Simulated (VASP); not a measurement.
# LaTl (Pm-3m) in VASP: further runs, part 2 of 2

VASP 6.6.1. The steps go on from the part before.

## 3. Electric field gradients, PBEsol (volume scaled by 0.98, PAW files)

INCAR reads:

```
PREC = Accurate
ENCUT = 520
EDIFF = 1E-8
ISMEAR = -1
SIGMA = 0.05
LREAL = F
LASPH = T
NELM = 100
ALGO = Normal
ISIF = 2
LWAVE = F
LCHARG = F
GGA = PS
LEFG = T
NBANDS = 19
```

KPOINTS reads:

```
Automatic mesh
0
Gamma
  10 10 10
```

POSCAR reads:

```
LaTl
1.0
    3.9095830967      0.0000000000      0.0000000000
    0.0000000000      3.9095830967      0.0000000000
    0.0000000000      0.0000000000      3.9095830967
La Tl
1 1
Direct
    0.0000000000      0.0000000000      0.0000000000
    0.5000000000      0.5000000000      0.5000000000
```

Potentials or basis: VASP PAW PBE potentials, release 64 (La, Tl_d).

Launch:

```bash
$ cat potpaw_PBE.64/La/POTCAR potpaw_PBE.64/Tl_d/POTCAR > POTCAR
$ mpirun -np 1 vasp_std > vasp.out
```

OUTCAR:

```text
PREC = Accurate
   ENCUT = 520
   EDIFF = 1E-8
   ISMEAR = -1
   LREAL = F
   LASPH = T
   NELM = 100
   ISIF = 2
   GGA = PS

 ion  position               nearest neighbor table
   1  0.000  0.000  0.000-   2 3.39   2 3.39   2 3.39   2 3.39   2 3.39   2 3.39   2 3.39   2 3.39

   2  0.500  0.500  0.500-   1 3.39   1 3.39   1 3.39   1 3.39   1 3.39   1 3.39   1 3.39   1 3.39

  LATTYP: Found a simple cubic cell.
 ALAT       =     3.9095830967

  Lattice vectors:

 A1 = (   3.9095830967,   0.0000000000,   0.0000000000)
 A2 = (   0.0000000000,   3.9095830967,   0.0000000000)
 A3 = (   0.0000000000,   0.0000000000,   3.9095830967)

Analysis of symmetry for initial positions (statically):
=====================================================================
 Subroutine PRICEL returns:
 Original cell was already a primitive cell.

 Routine SETGRP: Setting up the symmetry group for a
 simple cubic supercell.

 Subroutine GETGRP returns: Found 48 space group operations
 (whereof 48 operations were pure point group operations)
 out of a pool of 48 trial point group operations.

The static configuration has the point symmetry O_h .

Analysis of symmetry for dynamics (positions and initial velocities):
=====================================================================
 Subroutine PRICEL returns:
 Original cell was already a primitive cell.

 Routine SETGRP: Setting up the symmetry group for a
 simple cubic supercell.

 Subroutine GETGRP returns: Found 48 space group operations
 (whereof 48 operations were pure point group operations)
 out of a pool of 48 trial point group operations.

The dynamic configuration has the point symmetry O_h .

 Subroutine INISYM returns: Found 48 space group operations
 (whereof 48 operations are pure point group operations),
 and found     1 'primitive' translations

----------------------------------------------------------------------------------------

                                     Primitive cell

  volume of cell :      59.7574

  direct lattice vectors                    reciprocal lattice vectors
     3.909583097  0.000000000  0.000000000     0.255781748  0.000000000  0.000000000
     0.000000000  3.909583097  0.000000000     0.000000000  0.255781748  0.000000000
     0.000000000  0.000000000  3.909583097     0.000000000  0.000000000  0.255781748

  length of vectors
     3.909583097  3.909583097  3.909583097     0.255781748  0.255781748  0.255781748

  position of ions in fractional coordinates (direct lattice)
     0.000000000  0.000000000  0.000000000
     0.500000000  0.500000000  0.500000000

  ion indices of the primitive-cell ions
   primitive index   ion index
                 1           1
                 2           2

----------------------------------------------------------------------------------------

 KPOINTS: Automatic mesh

Automatic generation of k-mesh.
 Grid dimensions read from file:
 generate k-points for:   10   10   10

 Generating k-lattice:
[... 63 lines left out ...]
   LREAL  =      F    real-space projection
   EDIFFG = 0.1E-06   stopping-criterion for IOM
   NSW    =      0    number of steps for IOM
   IBRION =     -1    ionic relax: 0-MD 1-quasi-New 2-CG
   NFREE  =      0    steps in history (QN), initial steepest desc. (CG)
   ISIF   =      2    stress and relaxation
   ISYM   =      2    0-nonsym 1-usesym 2-fastsym
   POTIM  = 0.5000    time-step for ionic-motion
   TEBEG  =    0.0;   TEEND  =   0.0 temperature during run
   PSTRESS=    0.0 pullay stress
   NELECT =      24.0000    total number of electrons
   NUPDOWN=      -1.0000    fix difference up-down
   EMIN   =  10.00;   EMAX   =-10.00  energy-range for DOS
   EFERMI =   0.00;   METHOD = LEGACY
   ISMEAR =    -1;   SIGMA  =   0.05  broadening in eV -4-tet -1-fermi 0-gaus
   EFERMI_NEDOS =   21; number of points for ismear=-14 and -15
   IALGO  =     38    algorithm
   IMIX   =      4    mixing-type and parameters
     AMIX     =   0.40;   BMIX     =  1.00
     AMIX_MAG =   1.60;   BMIX_MAG =  1.00
  volume/ion in A,a.u.               =      29.88       201.63
  Fermi-wavevector in a.u.,A,eV,Ry     =   1.207855  2.282515 19.849726  1.458914
  Thomas-Fermi vector in A             =   2.343480
   LORBIT       =      0    0 simple, 1 ext, 2 COOP (PROOUT), +10 PAW based schemes
   GGA     = PS    functional components
   LHFCALC =     F    Hartree Fock is set to
   AEXX    =    0.0000 exact exchange contribution
   IVDW    =     0    specifies the selected vdW correction
   LEPSILON=     F    determine dielectric tensor
   LRPA    =     F    only Hartree local field effects (RPA)
 non-spin polarized calculation
  energy-cutoff  :      520.00
  volume of cell :       59.76
 maximum number of plane-waves:      1640
 NGX is ok and might be reduce to    30
   NGX = 15   NGY = 15   NGZ = 15

 number of electron      23.9999996 magnetization

 Free energy of the ion-electron system (eV)
  ---------------------------------------------------
  ext. energy  EPLUGINS =         0.00000000
  ---------------------------------------------------
  free energy    TOTEN  =        -8.91273534 eV

  energy without entropy =       -8.89977785  energy(sigma->0) =       -8.90625660

 E-fermi :   8.1227     XC(G=0): -10.4191

 val. band max:        8.0590345599   @ k =   0.5000   0.0000   0.0000
 cond. band min:       8.1279244169   @ k =   0.4000   0.1000   0.0000
 fundamental gap:      0.0688898570
 Fermi energy:         8.1227306546

 k-point     1 :       0.0000    0.0000    0.0000
  band No.  band energies     occupation
      1     -24.7488      2.00000
      2      -8.2266      2.00000
      3      -8.2266      2.00000
      4      -8.2266      2.00000
      5      -3.2635      2.00000
      6      -3.2635      2.00000
[... 505 lines left out ...]
      6      -3.1333      2.00000
[... 11 lines left out ...]
     18      10.0425      0.00000
     19      10.1580      0.00000

 [... further k-points ...]
[... 5 lines left out ...]
  --------------------------------------------------------------------------------------
  -------------------------------------------------------------------------------------
  Total        0.1301177      0.1301177      0.1301177     -0.0000000     -0.0000000      0.0000000
  in kB        3.4886360      3.4886360      3.4886360     -0.0000000     -0.0000000      0.0000000
  external PRESSURE =       3.4886360 kB  Pullay stress =       0.0000000 kB

 VOLUME and BASIS-vectors are now :
 -----------------------------------------------------------------------------
  energy-cutoff  :      520.00
  volume of cell :       59.76
      direct lattice vectors                 reciprocal lattice vectors
     3.909583097  0.000000000  0.000000000     0.255781748  0.000000000  0.000000000
     0.000000000  3.909583097  0.000000000     0.000000000  0.255781748  0.000000000
     0.000000000  0.000000000  3.909583097     0.000000000  0.000000000  0.255781748

 POSITION                                       TOTAL-FORCE (eV/Angst)
 -----------------------------------------------------------------------------------
      0.00000      0.00000      0.00000         0.000000      0.000000      0.000000
      1.95479      1.95479      1.95479         0.000000      0.000000      0.000000
 -----------------------------------------------------------------------------------
    total drift:                                0.000000      0.000000      0.000000

  FREE ENERGIE OF THE ION-ELECTRON SYSTEM (eV)
  ---------------------------------------------------
  free  energy   TOTEN  =        -8.9127353415 eV

  energy  without entropy=       -8.8997778527  energy(sigma->0) =       -8.90625660

 Electric field gradients (V/A^2)
---------------------------------------------------------------------
 ion       V_xx      V_yy      V_zz      V_xy      V_xz      V_yz
---------------------------------------------------------------------
   1      -0.000     0.000     0.000     0.000    -0.000     0.000
   2       0.000     0.000    -0.000     0.000     0.000     0.000
---------------------------------------------------------------------

 Electric field gradients after diagonalization (V/A^2)
 (convention: |V_zz| > |V_xx| > |V_yy|)
----------------------------------------------------------------------
 ion       V_xx      V_yy      V_zz     asymmetry (V_yy - V_xx)/ V_zz
----------------------------------------------------------------------
   1      -0.000     0.000     0.000       1.167
   2       0.000    -0.000     0.000      -1.206
----------------------------------------------------------------------

           NMR quadrupolar parameters

 Cq : quadrupolar parameter    Cq=e*Q*V_zz/h
 eta: asymmetry parameters     (V_yy - V_xx)/ V_zz
 Q  : nuclear electric quadrupole moment in mb (millibarn)
----------------------------------------------------------------------
 ion       Cq(MHz)       eta       Q (mb)
----------------------------------------------------------------------
   1       0.000       1.167       1.000
   2       0.000      -1.206       1.000
----------------------------------------------------------------------
```

It took 72 s on 1 thread of Intel Xeon Platinum 8375C at 2.90GHz (Ice Lake), shared host; peak memory 0.23 GiB.

Results:

```yaml
Free_energy: -8.9127 eV
Pressure: 0.3 GPa
Band_gap_on_the_k_mesh: none (metal or under the smearing width)
```

Levels at points of the mesh, in eV from the Fermi level:
| k point | band 10 | band 11 | band 12 | band 13 | band 14 | band 15 |
| --- | --- | --- | --- | --- | --- | --- |
| (0.00, 0.00, 0.00) | -8.06 | -0.28 | -0.28 | 1.53 | 1.53 | 1.53 |
| (0.50, 0.00, 0.00) | -6.04 | -3.16 | -0.06 | 0.56 | 0.56 | 1.65 |
| (0.50, 0.50, 0.00) | -6.35 | -0.41 | -0.41 | 0.26 | 1.58 | 1.79 |
| (0.50, 0.50, 0.50) | -4.69 | -2.50 | -2.50 | -2.50 | 1.87 | 1.87 |

Electric field gradients, principal values (V/Å²):
| atom | Vxx | Vyy | Vzz |
| --- | --- | --- | --- |
| 1 La | 0.000 | 0.000 | 0.000 |
| 2 Tl | 0.000 | 0.000 | 0.000 |

Caveat: the PAW data sets were made with another functional, which shifts forces and pressure a little. The run has no spin-orbit coupling, so splittings on La, Tl are missing.

## 4. Electric field gradients, PBEsol (volume scaled by 1.01, PAW files)

INCAR reads:

```
SYSTEM = LaTl
  PREC = Accurate
  ENCUT = 520
  EDIFF = 1E-8
  ISMEAR = -1
  SIGMA = 0.05
  LREAL = .FALSE.
  LASPH = .TRUE.
  NELM = 80
  ALGO = Normal
  ISIF = 2
  LWAVE = .FALSE.
  LCHARG = .FALSE.
  GGA = PS
  LEFG = .TRUE.
  NBANDS = 19
```

KPOINTS reads:

```
regular mesh
0
G
  10 10 10
  0 0 0
```

POSCAR reads:

```
LaTl
1.0
    3.9490765080      0.0000000000      0.0000000000
    0.0000000000      3.9490765080      0.0000000000
    0.0000000000      0.0000000000      3.9490765080
La Tl
1 1
Direct
    0.0000000000      0.0000000000      0.0000000000
    0.5000000000      0.5000000000      0.5000000000
```

Potentials or basis: VASP PAW PBE potentials, release 64 (La, Tl_d).

Launch:

```bash
$ cat potpaw_PBE.64/La/POTCAR potpaw_PBE.64/Tl_d/POTCAR > POTCAR
$ mpirun -np 1 vasp_std > vasp.out
```

OUTCAR:

```text
SYSTEM = LaTl
   PREC = Accurate
   ENCUT = 520
   EDIFF = 1E-8
   ISMEAR = -1
   LREAL = .FALSE.
   LASPH = .TRUE.
   NELM = 80
   ISIF = 2
   GGA = PS

 ion  position               nearest neighbor table
   1  0.000  0.000  0.000-   2 3.42   2 3.42   2 3.42   2 3.42   2 3.42   2 3.42   2 3.42   2 3.42

   2  0.500  0.500  0.500-   1 3.42   1 3.42   1 3.42   1 3.42   1 3.42   1 3.42   1 3.42   1 3.42

  LATTYP: Found a simple cubic cell.
 ALAT       =     3.9490765080

  Lattice vectors:

 A1 = (   3.9490765080,   0.0000000000,   0.0000000000)
 A2 = (   0.0000000000,   3.9490765080,   0.0000000000)
 A3 = (   0.0000000000,   0.0000000000,   3.9490765080)

Analysis of symmetry for initial positions (statically):
=====================================================================
 Subroutine PRICEL returns:
 Original cell was already a primitive cell.

 Routine SETGRP: Setting up the symmetry group for a
 simple cubic supercell.

 Subroutine GETGRP returns: Found 48 space group operations
 (whereof 48 operations were pure point group operations)
 out of a pool of 48 trial point group operations.

The static configuration has the point symmetry O_h .

Analysis of symmetry for dynamics (positions and initial velocities):
=====================================================================
 Subroutine PRICEL returns:
 Original cell was already a primitive cell.

 Routine SETGRP: Setting up the symmetry group for a
 simple cubic supercell.

 Subroutine GETGRP returns: Found 48 space group operations
 (whereof 48 operations were pure point group operations)
 out of a pool of 48 trial point group operations.

[... 152 lines left out ...]
 cond. band min:       7.8307260955   @ k =   0.4000   0.2000   0.0000
 fundamental gap:      0.0535558986
 Fermi energy:         7.8184258611

 k-point     1 :       0.0000    0.0000    0.0000
  band No.  band energies     occupation
      1     -25.1382      2.00000
      2      -8.6217      2.00000
      3      -8.6217      2.00000
      4      -8.6217      2.00000
      5      -3.5276      2.00000
      6      -3.5276      2.00000
[... 505 lines left out ...]
      6      -3.4125      2.00000
[... 11 lines left out ...]
     18       9.6394      0.00000
     19       9.7465      0.00000

 [... further k-points ...]
[... 5 lines left out ...]
  --------------------------------------------------------------------------------------
  -------------------------------------------------------------------------------------
  Total       -0.4763625     -0.4763625     -0.4763625      0.0000000      0.0000000      0.0000000
  in kB      -12.3925746    -12.3925746    -12.3925746      0.0000000      0.0000000      0.0000000
  external PRESSURE =     -12.3925746 kB  Pullay stress =       0.0000000 kB

 VOLUME and BASIS-vectors are now :
 -----------------------------------------------------------------------------
  energy-cutoff  :      520.00
  volume of cell :       61.59
      direct lattice vectors                 reciprocal lattice vectors
     3.949076508  0.000000000  0.000000000     0.253223760  0.000000000  0.000000000
     0.000000000  3.949076508  0.000000000     0.000000000  0.253223760  0.000000000
     0.000000000  0.000000000  3.949076508     0.000000000  0.000000000  0.253223760

 POSITION                                       TOTAL-FORCE (eV/Angst)
 -----------------------------------------------------------------------------------
      0.00000      0.00000      0.00000         0.000000      0.000000      0.000000
      1.97454      1.97454      1.97454         0.000000      0.000000      0.000000
 -----------------------------------------------------------------------------------
    total drift:                                0.000000      0.000000      0.000000

  FREE ENERGIE OF THE ION-ELECTRON SYSTEM (eV)
  ---------------------------------------------------
  free  energy   TOTEN  =        -8.9079814701 eV

  energy  without entropy=       -8.8953688613  energy(sigma->0) =       -8.90167517

 Electric field gradients (V/A^2)
---------------------------------------------------------------------
 ion       V_xx      V_yy      V_zz      V_xy      V_xz      V_yz
---------------------------------------------------------------------
   1       0.000     0.000     0.000     0.000    -0.000     0.000
   2      -0.000    -0.000    -0.000     0.000    -0.000    -0.000
---------------------------------------------------------------------

 Electric field gradients after diagonalization (V/A^2)
 (convention: |V_zz| > |V_xx| > |V_yy|)
----------------------------------------------------------------------
 ion       V_xx      V_yy      V_zz     asymmetry (V_yy - V_xx)/ V_zz
----------------------------------------------------------------------
   1       0.000     0.000     0.000      -0.352
   2      -0.000    -0.000    -0.000      -0.109
----------------------------------------------------------------------

           NMR quadrupolar parameters

 Cq : quadrupolar parameter    Cq=e*Q*V_zz/h
 eta: asymmetry parameters     (V_yy - V_xx)/ V_zz
 Q  : nuclear electric quadrupole moment in mb (millibarn)
----------------------------------------------------------------------
 ion       Cq(MHz)       eta       Q (mb)
----------------------------------------------------------------------
   1       0.000      -0.352       1.000
   2      -0.000      -0.109       1.000
----------------------------------------------------------------------
```

OSZICAR:

```text
N       E                     dE             d eps       ncg     rms          rms(c)
DAV:   1     0.214256525053E+03    0.21426E+03   -0.98853E+03  2248   0.178E+03
DAV:   2     0.129843432399E+02   -0.20127E+03   -0.18565E+03  2702   0.276E+02
DAV:   3    -0.764926045112E+01   -0.20634E+02   -0.19347E+02  2723   0.123E+02
[... 11 lines left out ...]
DAV:  15    -0.890798156311E+01   -0.91863E-07   -0.24864E-06  3692   0.801E-03    0.155E-03
DAV:  16    -0.890798154953E+01    0.13578E-07   -0.19175E-07  3619   0.197E-03    0.112E-03
DAV:  17    -0.890798148548E+01    0.64049E-07   -0.12171E-07  3283   0.209E-03    0.227E-04
DAV:  18    -0.890798147312E+01    0.12361E-07   -0.18384E-08  2725   0.709E-04    0.489E-05
DAV:  19    -0.890798147011E+01    0.30163E-08   -0.10598E-09  1496   0.230E-04
   1 F= -.89079815E+01 E0= -.89016752E+01  d E =-.126126E-01
```

stdout:

```text
POSCAR found type information on POSCAR LaTl
 POSCAR found :  2 types and       2 ions
 scaLAPACK will be used
 -----------------------------------------------------------------------------
|                                                                             |
|                                                                             |
|     You enforced a specific xc type in the INCAR file but a different       |
|     I HOPE YOU KNOW WHAT YOU ARE DOING!                                     |
|                                                                             |
 -----------------------------------------------------------------------------

 LDA part: xc-table for (Slater+PW92), standard interpolation
 POSCAR, INCAR and KPOINTS ok, starting setup
 FFT: planning ... GRIDC
 FFT: planning ... GRID_SOFT
 FFT: planning ... GRID
 WAVECAR not read
 entering main loop
ion   1

ion   2
```

Run time: 81 s. Hardware: 1 thread of Intel Xeon Platinum 8375C at 2.90GHz (Ice Lake), shared host; peak memory 0.23 GiB.

What came out:

* Free energy: -8.9080 eV
* Pressure: -1.2 GPa
* Band gap on the k mesh: none (metal or under the smearing width)

Electric field gradients, principal values (V/Å²):
```
atom    Vxx    Vyy    Vzz
1 La  0.000  0.000  0.000
2 Tl  0.000  0.000  0.000
```

Caveat: the PAW data sets were made with another functional, which shifts forces and pressure a little. Spin-orbit coupling is left out, which matters for the levels of La, Tl.

## 5. Overview

| cell | gap on the mesh (eV) | pressure (GPa) |
| --- | --- | --- |
| volume scaled by 0.94, PAW files | none | 2.9 |
| volume scaled by 0.98, PAW files | none | 0.3 |
| volume scaled by 1.01, PAW files | none | -1.2 |

Alike in all rows: task electric field gradients; level PBEsol; potentials or basis VASP PAW PBE potentials, release 64 (La, Tl_d); no spin polarisation; k mesh 10 × 10 × 10; cutoff (eV) 520; smearing fermi-dirac 0.05 eV.

Caveats: the PAW data sets were made with another functional, which shifts forces and pressure a little.

Total energies depend on the potentials used, so only differences within one code and one set of settings carry meaning.
